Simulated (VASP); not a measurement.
# ScPd (Pm-3m) in VASP: notebook, part 2 of 3

VASP 6.6.1. The steps go on from the part before.

### Step 3. Single point, r2SCAN

This run uses another cell than the first one, of 17.22 Å³/atom.

Input file POSCAR:

```
ScPd
1.0
    3.2534300100      0.0000000000      0.0000000000
    0.0000000000      3.2534300100      0.0000000000
    0.0000000000      0.0000000000      3.2534300100
Sc Pd
1 1
Direct
    0.5000000000      0.5000000000      0.5000000000
    0.0000000000      0.0000000000      0.0000000000
```

Input file INCAR.step1:

```
PREC = Accurate
ENCUT = 520
ISMEAR = -1
SIGMA = 0.1
LREAL = F
LASPH = T
NELM = 80
NBANDS = 18
GGA = PE
ALGO = Normal
EDIFF = 1E-4
LWAVE = T
LCHARG = F
```

Input file INCAR.step2:

```
PREC = Accurate
ENCUT = 520
EDIFF = 1E-6
ISMEAR = -1
SIGMA = 0.1
LREAL = F
LASPH = T
NELM = 80
ALGO = Normal
ISIF = 2
LWAVE = F
LCHARG = T
METAGGA = R2SCAN
LMIXTAU = T
LELF = T
LVHAR = T
NBANDS = 18
ISTART = 1
```

Input file KPOINTS:

```
Automatic mesh
0
Gamma
  10 10 10
```

Potentials or basis: VASP PAW PBE potentials, release 64 (Sc_sv, Pd).

The run is started by

```sh
cat potpaw_PBE.64/Sc_sv/POTCAR potpaw_PBE.64/Pd/POTCAR > POTCAR
cp INCAR.step1 INCAR
mpirun -np 1 vasp_std > vasp.out
cp INCAR.step2 INCAR
mpirun -np 1 vasp_std > vasp.out
```

OUTCAR:

```text
PREC = Accurate
   ENCUT = 520
   EDIFF = 1E-6
   ISMEAR = -1
   LREAL = F
   LASPH = T
   NELM = 80
   ISIF = 2
   METAGGA = R2SCAN
   ISTART = 1

 ion  position               nearest neighbor table
   1  0.500  0.500  0.500-   2 2.82   2 2.82   2 2.82   2 2.82   2 2.82   2 2.82   2 2.82   2 2.82

   2  0.000  0.000  0.000-   1 2.82   1 2.82   1 2.82   1 2.82   1 2.82   1 2.82   1 2.82   1 2.82

  LATTYP: Found a simple cubic cell.
 ALAT       =     3.2534300100

  Lattice vectors:

 A1 = (   3.2534300100,   0.0000000000,   0.0000000000)
 A2 = (   0.0000000000,   3.2534300100,   0.0000000000)
 A3 = (   0.0000000000,   0.0000000000,   3.2534300100)

Analysis of symmetry for initial positions (statically):
=====================================================================
 Subroutine PRICEL returns:
 Original cell was already a primitive cell.

 Routine SETGRP: Setting up the symmetry group for a
 simple cubic supercell.

 Subroutine GETGRP returns: Found 48 space group operations
 (whereof 48 operations were pure point group operations)
 out of a pool of 48 trial point group operations.

The static configuration has the point symmetry O_h .

Analysis of symmetry for dynamics (positions and initial velocities):
=====================================================================
 Subroutine PRICEL returns:
 Original cell was already a primitive cell.

 Routine SETGRP: Setting up the symmetry group for a
 simple cubic supercell.

 Subroutine GETGRP returns: Found 48 space group operations
 (whereof 48 operations were pure point group operations)
 out of a pool of 48 trial point group operations.

The dynamic configuration has the point symmetry O_h .

 Subroutine INISYM returns: Found 48 space group operations
 (whereof 48 operations are pure point group operations),
 and found     1 'primitive' translations

----------------------------------------------------------------------------------------

                                     Primitive cell

  volume of cell :      34.4369

  direct lattice vectors                    reciprocal lattice vectors
     3.253430010  0.000000000  0.000000000     0.307367915  0.000000000  0.000000000
     0.000000000  3.253430010  0.000000000     0.000000000  0.307367915  0.000000000
     0.000000000  0.000000000  3.253430010     0.000000000  0.000000000  0.307367915

  length of vectors
     3.253430010  3.253430010  3.253430010     0.307367915  0.307367915  0.307367915

  position of ions in fractional coordinates (direct lattice)
     0.500000000  0.500000000  0.500000000
     0.000000000  0.000000000  0.000000000

  ion indices of the primitive-cell ions
   primitive index   ion index
                 1           1
                 2           2

----------------------------------------------------------------------------------------

 KPOINTS: Automatic mesh

Automatic generation of k-mesh.
 Grid dimensions read from file:
 generate k-points for:   10   10   10

 Generating k-lattice:

  Cartesian coordinates                     Fractional coordinates (reciprocal lattice)
     0.030736792  0.000000000  0.000000000     0.100000000  0.000000000  0.000000000
     0.000000000  0.030736792  0.000000000     0.000000000  0.100000000  0.000000000
     0.000000000  0.000000000  0.030736792     0.000000000  0.000000000  0.100000000

  Length of vectors
     0.030736792  0.030736792  0.030736792

  Shift w.r.t. Gamma in fractional coordinates (k-lattice)
     0.000000000  0.000000000  0.000000000

 Subroutine IBZKPT returns following result:
 ===========================================

 Found     56 irreducible k-points:

 Following reciprocal coordinates:
            Coordinates               Weight
  0.000000  0.000000  0.000000      1.000000
  0.100000  0.000000  0.000000      6.000000
  0.200000  0.000000  0.000000      6.000000
  0.300000  0.000000  0.000000      6.000000
  0.400000  0.000000  0.000000      6.000000
  0.500000  0.000000  0.000000      3.000000
[... 16 lines left out ...]
  0.200000  0.100000  0.100000     24.000000
  0.300000  0.100000  0.100000     24.000000
 [... further k-points ...]
   k-points           NKPTS =     56   k-points in BZ     NKDIM =     56   number of bands    NBANDS=     18
   number of dos      NEDOS =    301   number of ions     NIONS =      2
   total plane-waves  NPLWV =  13824
   dimension x,y,z NGX =    24 NGY =   24 NGZ =   24
   dimension x,y,z NGXF=    48 NGYF=   48 NGZF=   48
   ions per type =               1   1
   NGX,Y,Z   is equivalent  to a cutoff of  12.26, 12.26, 12.26 a.u.
   NGXF,Y,Z  is equivalent  to a cutoff of  24.53, 24.53, 24.53 a.u.
 SYSTEM =  unknown system
   PREC   = accura    normal or accurate (medium, high low for compatibility)
   ISTART =      1    job   : 0-new  1-cont  2-samecut
   ICHARG =      0    charge: 1-file 2-atom 10-const
   ISPIN  =      1    spin polarized calculation?
   LNONCOLLINEAR =      F non collinear calculations
   LSORBIT =      F    spin-orbit coupling
   LASPH  =      T    aspherical Exc in radial PAW
   ENCUT  =  520.0 eV  38.22 Ry    6.18 a.u.   6.05  6.05  6.05*2*pi/ulx,y,z
   NELM   =     80;   NELMIN=  2; NELMDL=  0     # of ELM steps
   EDIFF  = 0.1E-05   stopping-criterion for ELM
   LREAL  =      F    real-space projection
   EDIFFG = 0.1E-04   stopping-criterion for IOM
   NSW    =      0    number of steps for IOM
   IBRION =     -1    ionic relax: 0-MD 1-quasi-New 2-CG
   NFREE  =      0    steps in history (QN), initial steepest desc. (CG)
   ISIF   =      2    stress and relaxation
   ISYM   =      2    0-nonsym 1-usesym 2-fastsym
   POTIM  = 0.5000    time-step for ionic-motion
   TEBEG  =    0.0;   TEEND  =   0.0 temperature during run
   PSTRESS=    0.0 pullay stress
   NELECT =      21.0000    total number of electrons
   NUPDOWN=      -1.0000    fix difference up-down
   EMIN   =  10.00;   EMAX   =-10.00  energy-range for DOS
   EFERMI =   0.00;   METHOD = LEGACY
   ISMEAR =    -1;   SIGMA  =   0.10  broadening in eV -4-tet -1-fermi 0-gaus
   EFERMI_NEDOS =   21; number of points for ismear=-14 and -15
   IALGO  =     38    algorithm
   IMIX   =      4    mixing-type and parameters
     AMIX     =   0.40;   BMIX     =  1.00
     AMIX_MAG =   1.60;   BMIX_MAG =  1.00
  volume/ion in A,a.u.               =      17.22       116.20
  Fermi-wavevector in a.u.,A,eV,Ry     =   1.388267  2.623445 26.222323  1.927286
  Thomas-Fermi vector in A             =   2.512410
   LORBIT       =      0    0 simple, 1 ext, 2 COOP (PROOUT), +10 PAW based schemes
   METAGGA = R2SCAN    functional components
   LHFCALC =     F    Hartree Fock is set to
   AEXX    =    0.0000 exact exchange contribution
   IVDW    =     0    specifies the selected vdW correction
   LEPSILON=     F    determine dielectric tensor
   LRPA    =     F    only Hartree local field effects (RPA)
 non-spin polarized calculation
  energy-cutoff  :      520.00
  volume of cell :       34.44
 maximum number of plane-waves:       952
   NGX = 13   NGY = 13   NGZ = 13

 number of electron      20.9999998 magnetization

 Free energy of the ion-electron system (eV)
  ---------------------------------------------------
  ext. energy  EPLUGINS =         0.00000000
  ---------------------------------------------------
  free energy    TOTEN  =       -36.14871859 eV

  energy without entropy =      -36.09519881  energy(sigma->0) =      -36.12195870

 E-fermi :   7.8194     XC(G=0): -12.7790

 val. band max:        7.8126796323   @ k =   0.4000   0.4000   0.3000
 cond. band min:       7.8341086699   @ k =   0.4000   0.3000   0.3000
 fundamental gap:      0.0214290377
 Fermi energy:         7.8194319968

 k-point     1 :       0.0000    0.0000    0.0000
  band No.  band energies     occupation
      1     -44.1828      2.00000
      2     -21.7380      2.00000
      3     -21.7380      2.00000
      4     -21.7380      2.00000
      5       0.5000      2.00000
      6       2.6356      2.00000
[... 10 lines left out ...]
     17      15.9006      0.00000
     18      15.9006      0.00000
[... 463 lines left out ...]
 k-point    24 :       0.3000    0.1000    0.1000
  band No.  band energies     occupation
      1     -44.1636      2.00000
      2     -21.8935      2.00000
      3     -21.7485      2.00000
      4     -21.7477      2.00000
      5       2.2116      2.00000
      6       3.2206      2.00000
[... 10 lines left out ...]
     17      18.3017      0.00000
     18      18.5286      0.00000

 [... further k-points ...]

------------------------ aborting loop because EDIFF is reached ----------------------------------------

  FORCE on cell =-STRESS in cart. coord.  units (eV):
  Direction    XX          YY          ZZ          XY          YZ          ZX
  --------------------------------------------------------------------------------------
  -------------------------------------------------------------------------------------
  Total        1.2378707      1.2378707      1.2378707      0.0000000     -0.0000000     -0.0000000
  in kB       57.5919090     57.5919090     57.5919090      0.0000000     -0.0000000     -0.0000000
  external PRESSURE =      57.5919090 kB  Pullay stress =       0.0000000 kB

 VOLUME and BASIS-vectors are now :
 -----------------------------------------------------------------------------
  energy-cutoff  :      520.00
  volume of cell :       34.44
      direct lattice vectors                 reciprocal lattice vectors
     3.253430010  0.000000000  0.000000000     0.307367915  0.000000000  0.000000000
     0.000000000  3.253430010  0.000000000     0.000000000  0.307367915  0.000000000
     0.000000000  0.000000000  3.253430010     0.000000000  0.000000000  0.307367915

 POSITION                                       TOTAL-FORCE (eV/Angst)
 -----------------------------------------------------------------------------------
      1.62672      1.62672      1.62672         0.000000      0.000000      0.000000
      0.00000      0.00000      0.00000         0.000000      0.000000      0.000000
 -----------------------------------------------------------------------------------
    total drift:                                0.000000      0.000000     -0.000000

  FREE ENERGIE OF THE ION-ELECTRON SYSTEM (eV)
  ---------------------------------------------------
  free  energy   TOTEN  =       -36.1487185866 eV

  energy  without entropy=      -36.0951988126  energy(sigma->0) =      -36.12195870
```

OUTCAR.step1:

```text
PREC = Accurate
   ENCUT = 520
   ISMEAR = -1
   LREAL = F
   LASPH = T
   NELM = 80
[... 723 lines left out ...]
 -----------------------------------------------------------------------------------
      1.62672      1.62672      1.62672         0.000000      0.000000      0.000000
      0.00000      0.00000      0.00000         0.000000      0.000000      0.000000
 -----------------------------------------------------------------------------------
    total drift:                                0.000000      0.000000     -0.000000

  FREE ENERGIE OF THE ION-ELECTRON SYSTEM (eV)
  ---------------------------------------------------
  free  energy   TOTEN  =       -13.2100524334 eV

  energy  without entropy=      -13.1517139699  energy(sigma->0) =      -13.18088320
```

OSZICAR.step1:

```text
N       E                     dE             d eps       ncg     rms          rms(c)
DAV:   1     0.201937282357E+03    0.20194E+03   -0.10253E+04  2048   0.121E+03
DAV:   2    -0.584651975614E+01   -0.20778E+03   -0.20072E+03  2056   0.371E+02
DAV:   3    -0.143315273381E+02   -0.84850E+01   -0.81810E+01  2494   0.873E+01
DAV:   4    -0.145184914887E+02   -0.18696E+00   -0.18650E+00  2734   0.125E+01
DAV:   5    -0.145229416512E+02   -0.44502E-02   -0.44497E-02  2600   0.169E+00    0.843E+00
DAV:   6    -0.133969426960E+02    0.11260E+01   -0.19417E+00  2678   0.188E+01    0.363E+00
DAV:   7    -0.132576001656E+02    0.13934E+00   -0.78528E-01  2228   0.727E+00    0.141E+00
DAV:   8    -0.132151292796E+02    0.42471E-01   -0.15260E-01  3042   0.431E+00    0.597E-01
DAV:   9    -0.132117228723E+02    0.34064E-02   -0.31527E-02  2598   0.263E+00    0.323E-01
DAV:  10    -0.132101203130E+02    0.16026E-02   -0.89251E-03  2662   0.125E+00    0.636E-02
DAV:  11    -0.132100524334E+02    0.67880E-04   -0.70836E-04  2650   0.335E-01
   1 F= -.13210052E+02 E0= -.13180883E+02  d E =-.583385E-01
```

Wall time 32 s (1 thread of Intel Xeon 6975P-C (Granite Rapids), shared host); peak memory 0.16 GiB.

What came out:

| Quantity | Value |
| --- | --- |
| Free energy | -36.1487 eV |
| Pressure | 5.8 GPa |
| Band gap on the k mesh | zero (an odd number of electrons rules out a gap without spin polarisation) |

Levels at points of the mesh, in eV from the Fermi level:
| k point | band 8 | band 9 | band 10 | band 11 | band 12 | band 13 |
| --- | --- | --- | --- | --- | --- | --- |
| (0.00, 0.00, 0.00) | -3.17 | -3.17 | -3.17 | 1.34 | 1.34 | 3.51 |
| (0.50, 0.00, 0.00) | -3.50 | -3.23 | -2.88 | -0.81 | 0.12 | 1.43 |
| (0.50, 0.50, 0.00) | -4.03 | -2.20 | -0.61 | 0.54 | 0.54 | 1.85 |
| (0.50, 0.50, 0.50) | -2.15 | -2.15 | -1.30 | -1.30 | -1.30 | 3.99 |

Caveat: the cell stands under pressure; the PAW data sets were made with another functional, which shifts forces and pressure a little.

(Part 2 of 3 ends here.)
